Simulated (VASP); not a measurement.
Set up this calculation in VASP 6.6.1, as the native input.

```
Task                   : relaxation of cell and atoms
Functional             : PBEsol
Potentials or basis    : VASP PAW PBE potentials, release 64 (Ta_pv, Ge_d)
Cutoff                 : 600 eV
k mesh                 : 9 × 9 × 6
Occupations            : methfessel-paxton, width 0.1 eV
Spin                   : no spin polarisation
Further INCAR settings : ALGO = Normal; EDIFF = 1e-06; IBRION = 2; EDIFFG = -0.01; NSW = 90; ISIF = 3
```

The structure of TaGe2 lies in POSCAR:

```
TaGe2
1.0
    4.9380000000      0.0000000000      0.0000000000
   -2.4690000000      4.2764334439      0.0000000000
    0.0000000000      0.0000000000      6.7300000000
Ta Ge
3 6
Direct
    0.5000000000      0.0000000000      0.5000000000
    0.5000000000      0.5000000000      0.8333333333
    0.0000000000      0.5000000000      0.1666666667
    0.1640000000      0.3280000000      0.5000000000
    0.8360000000      0.1640000000      0.8333333333
    0.6720000000      0.8360000000      0.1666666667
    0.8360000000      0.6720000000      0.5000000000
    0.1640000000      0.8360000000      0.8333333333
    0.3280000000      0.1640000000      0.1666666667
```

The input as run:

INCAR

```
PREC = Accurate
ENCUT = 600
EDIFF = 1E-6
ISMEAR = 1
SIGMA = 0.1
LREAL = False
LASPH = True
NELM = 80
ALGO = Normal
ISIF = 3
LWAVE = False
LCHARG = False
GGA = PS
IBRION = 2
NSW = 90
EDIFFG = -0.01
KPAR = 4
```

KPOINTS

```
regular mesh
0
Gamma
  9 9 6
```

Potentials or basis: VASP PAW PBE potentials, release 64 (Ta_pv, Ge_d).

Run with:

```sh
$ cat potpaw_PBE.64/Ta_pv/POTCAR potpaw_PBE.64/Ge_d/POTCAR > POTCAR
$ mpirun -np 4 vasp_std > vasp.out
```

Results of the run:

```
Relaxed volume                         : 15.84 Å³/atom
Relaxed cell                           : a = 4.943 Å, b = 4.943 Å, c = 6.737 Å, α = 90.00°, β = 90.00°, γ = 120.00°
Space group after relaxing (to 0.05 Å) : P6_222 (No. 180)
Energy gained by relaxing              : 0.1 meV/atom
Ionic steps                            : 3
Pressure after relaxing                : 0.0 GPa
Largest force after relaxing           : 0.003 eV/Å
Band gap on the k mesh                 : none (metal or under the smearing width)
```

Caveat: the PAW data sets were made with another functional, which shifts forces and pressure a little.

Run time: 5.6 min on 4 MPI ranks on Intel(R) Xeon(R) Platinum 8259CL CPU @ 2.50GHz (Skylake/Cascade Lake), with other jobs on the host, peak memory 0.59 GiB a rank.
